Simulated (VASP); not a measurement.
# RbBr (Pm-3m) in VASP: single point with LDA

Aim: the single point of RbBr with LDA.

All numbers are computed with VASP 6.6.1; they aren't measurements. Logs are shortened: lines on timing, memory, paths and dates and some standing lists are left out, and cuts for length are marked.

## (1) The cell of the first run

It takes space group Pm-3m (No. 221, cubic). The conventional cell has a = 3.968 Å, b = 3.968 Å, c = 3.968 Å, α = 90.00°, β = 90.00°, γ = 90.00°. Rb (site symmetry m-3m) has 8 Br at 3.44 Å and 6 Rb at 3.97 Å within 4.5 Å. Within 4.5 Å of Br (site symmetry m-3m) lie 8 Rb at 3.44 Å and 6 Br at 3.97 Å.

## (2) Single point, LDA

Input file INCAR:

```
ALGO = Normal ; EDIFF = 1E-7
ENCUT = 520 ; GGA = CA
ISIF = 2 ; ISMEAR = -1
LASPH = True ; LCHARG = True
LELF = True ; LREAL = False
LVHAR = True ; LWAVE = False
NBANDS = 15 ; NELM = 100
PREC = Accurate ; SIGMA = 0.05
```

Input file KPOINTS:

```
k-points
0
Gamma
  8 8 8
```

Input file POSCAR:

```
RbBr
1.0
    3.9675087242      0.0000000000      0.0000000000
    0.0000000000      3.9675087242      0.0000000000
    0.0000000000      0.0000000000      3.9675087242
Rb Br
1 1
Direct
    0.0000000000      0.0000000000      0.0000000000
    0.5000000000      0.5000000000      0.5000000000
```

Potentials or basis: VASP PAW LDA potentials, release 64 (Rb_sv, Br).

Run with:

```sh
cat potpaw_LDA.64/Rb_sv/POTCAR potpaw_LDA.64/Br/POTCAR > POTCAR
mpirun -np 1 vasp_std > vasp.out
```

OUTCAR:

```text
EDIFF = 1E-7
   ENCUT = 520
   GGA = CA
   ISIF = 2
   ISMEAR = -1
   LASPH = True
   LREAL = False
   NELM = 100
   PREC = Accurate

 ion  position               nearest neighbor table
   1  0.000  0.000  0.000-   2 3.44   2 3.44   2 3.44   2 3.44   2 3.44   2 3.44   2 3.44   2 3.44

   2  0.500  0.500  0.500-   1 3.44   1 3.44   1 3.44   1 3.44   1 3.44   1 3.44   1 3.44   1 3.44

  LATTYP: Found a simple cubic cell.
 ALAT       =     3.9675087242

  Lattice vectors:

 A1 = (   3.9675087242,   0.0000000000,   0.0000000000)
 A2 = (   0.0000000000,   3.9675087242,   0.0000000000)
 A3 = (   0.0000000000,   0.0000000000,   3.9675087242)

Analysis of symmetry for initial positions (statically):
=====================================================================
 Subroutine PRICEL returns:
 Original cell was already a primitive cell.

 Routine SETGRP: Setting up the symmetry group for a
 simple cubic supercell.

 Subroutine GETGRP returns: Found 48 space group operations
 (whereof 48 operations were pure point group operations)
 out of a pool of 48 trial point group operations.

The static configuration has the point symmetry O_h .

Analysis of symmetry for dynamics (positions and initial velocities):
=====================================================================
 Subroutine PRICEL returns:
 Original cell was already a primitive cell.

 Routine SETGRP: Setting up the symmetry group for a
 simple cubic supercell.

 Subroutine GETGRP returns: Found 48 space group operations
 (whereof 48 operations were pure point group operations)
 out of a pool of 48 trial point group operations.

The dynamic configuration has the point symmetry O_h .

 Subroutine INISYM returns: Found 48 space group operations
 (whereof 48 operations are pure point group operations),
 and found     1 'primitive' translations

----------------------------------------------------------------------------------------

                                     Primitive cell

  volume of cell :      62.4531

  direct lattice vectors                    reciprocal lattice vectors
     3.967508724  0.000000000  0.000000000     0.252047335  0.000000000  0.000000000
     0.000000000  3.967508724  0.000000000     0.000000000  0.252047335  0.000000000
     0.000000000  0.000000000  3.967508724     0.000000000  0.000000000  0.252047335

  length of vectors
     3.967508724  3.967508724  3.967508724     0.252047335  0.252047335  0.252047335

[... 83 lines left out ...]
   NSW    =      0    number of steps for IOM
   IBRION =     -1    ionic relax: 0-MD 1-quasi-New 2-CG
   NFREE  =      0    steps in history (QN), initial steepest desc. (CG)
   ISIF   =      2    stress and relaxation
   ISYM   =      2    0-nonsym 1-usesym 2-fastsym
   POTIM  = 0.5000    time-step for ionic-motion
   TEBEG  =    0.0;   TEEND  =   0.0 temperature during run
   PSTRESS=    0.0 pullay stress
   NELECT =      16.0000    total number of electrons
   NUPDOWN=      -1.0000    fix difference up-down
   EMIN   =  10.00;   EMAX   =-10.00  energy-range for DOS
   EFERMI =   0.00;   METHOD = LEGACY
   ISMEAR =    -1;   SIGMA  =   0.05  broadening in eV -4-tet -1-fermi 0-gaus
   EFERMI_NEDOS =   21; number of points for ismear=-14 and -15
   IALGO  =     38    algorithm
   IMIX   =      4    mixing-type and parameters
     AMIX     =   0.40;   BMIX     =  1.00
     AMIX_MAG =   1.60;   BMIX_MAG =  1.00
  volume/ion in A,a.u.               =      31.23       210.73
  Fermi-wavevector in a.u.,A,eV,Ry     =   1.039753  1.964849 14.709078  1.081087
  Thomas-Fermi vector in A             =   2.174298
   LORBIT       =      0    0 simple, 1 ext, 2 COOP (PROOUT), +10 PAW based schemes
   GGA     = CA    functional components
   LHFCALC =     F    Hartree Fock is set to
   AEXX    =    0.0000 exact exchange contribution
   IVDW    =     0    specifies the selected vdW correction
   LEPSILON=     F    determine dielectric tensor
   LRPA    =     F    only Hartree local field effects (RPA)
 non-spin polarized calculation
  energy-cutoff  :      520.00
  volume of cell :       62.45
 maximum number of plane-waves:      1743
 NGX is ok and might be reduce to    30
   NGX = 15   NGY = 15   NGZ = 15

 number of electron      15.9999999 magnetization

 Free energy of the ion-electron system (eV)
  ---------------------------------------------------
  ext. energy  EPLUGINS =         0.00000000
  ---------------------------------------------------
  free energy    TOTEN  =        -6.71988318 eV

  energy without entropy =       -6.71988318  energy(sigma->0) =       -6.71988318

 E-fermi :   0.8469     XC(G=0):  -8.9034

 val. band max:       -0.2292496450   @ k =   0.5000   0.5000   0.0000
 cond. band min:       3.8974627803   @ k =   0.0000   0.0000   0.0000
 fundamental gap:      4.1267124253
 Fermi energy:         0.8468680893

 k-point     1 :       0.0000    0.0000    0.0000
  band No.  band energies     occupation
      1     -25.0450      2.00000
      2     -13.0938      2.00000
      3      -9.0676      2.00000
      4      -9.0676      2.00000
      5      -9.0676      2.00000
      6      -0.3851      2.00000
      7      -0.3851      2.00000
      8      -0.3851      2.00000
      9       3.8975      0.00000
     10       4.9038      0.00000
     11       4.9038      0.00000
     12       9.8896      0.00000
     13       9.8896      0.00000
     14       9.8896      0.00000
[... 401 lines left out ...]
      2     -12.8554      2.00000
      3      -9.4807      2.00000
      4      -9.4504      2.00000
      5      -9.0170      2.00000
      6      -1.6153      2.00000
      7      -1.4017      2.00000
      8      -0.5632      2.00000
      9       5.3877      0.00000
     10       6.4756      0.00000
     11       7.7139      0.00000
     12       7.8979      0.00000
     13       9.8811      0.00000
     14      10.5805      0.00000
     15      12.0075      0.00000

 [... further k-points ...]
[... 5 lines left out ...]
  --------------------------------------------------------------------------------------
  -------------------------------------------------------------------------------------
  Total        0.0304149      0.0304149      0.0304149      0.0000000      0.0000000     -0.0000000
  in kB        0.7802677      0.7802677      0.7802677      0.0000000      0.0000000     -0.0000000
  external PRESSURE =       0.7802677 kB  Pullay stress =       0.0000000 kB

 VOLUME and BASIS-vectors are now :
 -----------------------------------------------------------------------------
  energy-cutoff  :      520.00
  volume of cell :       62.45
      direct lattice vectors                 reciprocal lattice vectors
     3.967508724  0.000000000  0.000000000     0.252047335  0.000000000  0.000000000
     0.000000000  3.967508724  0.000000000     0.000000000  0.252047335  0.000000000
     0.000000000  0.000000000  3.967508724     0.000000000  0.000000000  0.252047335

 POSITION                                       TOTAL-FORCE (eV/Angst)
 -----------------------------------------------------------------------------------
      0.00000      0.00000      0.00000         0.000000      0.000000      0.000000
      1.98375      1.98375      1.98375         0.000000      0.000000      0.000000
 -----------------------------------------------------------------------------------
    total drift:                                0.000000      0.000000     -0.000000

  FREE ENERGIE OF THE ION-ELECTRON SYSTEM (eV)
  ---------------------------------------------------
  free  energy   TOTEN  =        -6.7198831845 eV

  energy  without entropy=       -6.7198831845  energy(sigma->0) =       -6.71988318
```

Wall time 35 s (1 thread of Intel Xeon Platinum 8375C at 2.90GHz (Ice Lake), shared host); peak memory 0.16 GiB.

What came out:

* Free energy: -6.7199 eV
* Pressure: 0.1 GPa
* Band gap on the k mesh: 4.13 eV (least direct gap 4.28 eV)

Levels at points of the mesh, in eV from the valence-band top:
| k point | band 4 | band 5 | band 6 | band 7 | band 8 | band 9 | band 10 | band 11 | band 12 | band 13 |
| --- | --- | --- | --- | --- | --- | --- | --- | --- | --- | --- |
| (0.00, 0.00, 0.00) | -8.84 | -8.84 | -0.16 | -0.16 | -0.16 | 4.13 | 5.13 | 5.13 | 10.12 | 10.12 |
| (0.50, 0.00, 0.00) | -8.76 | -8.76 | -2.14 | -0.31 | -0.31 | 6.60 | 7.37 | 8.02 | 8.49 | 10.13 |
| (0.50, 0.50, 0.00) | -9.32 | -8.71 | -1.21 | -1.21 | 0.00 | 5.02 | 6.05 | 7.84 | 7.84 | 11.40 |
| (0.50, 0.50, 0.50) | -9.17 | -9.17 | -1.71 | -1.71 | -1.71 | 8.38 | 8.38 | 8.38 | 9.78 | 9.78 |
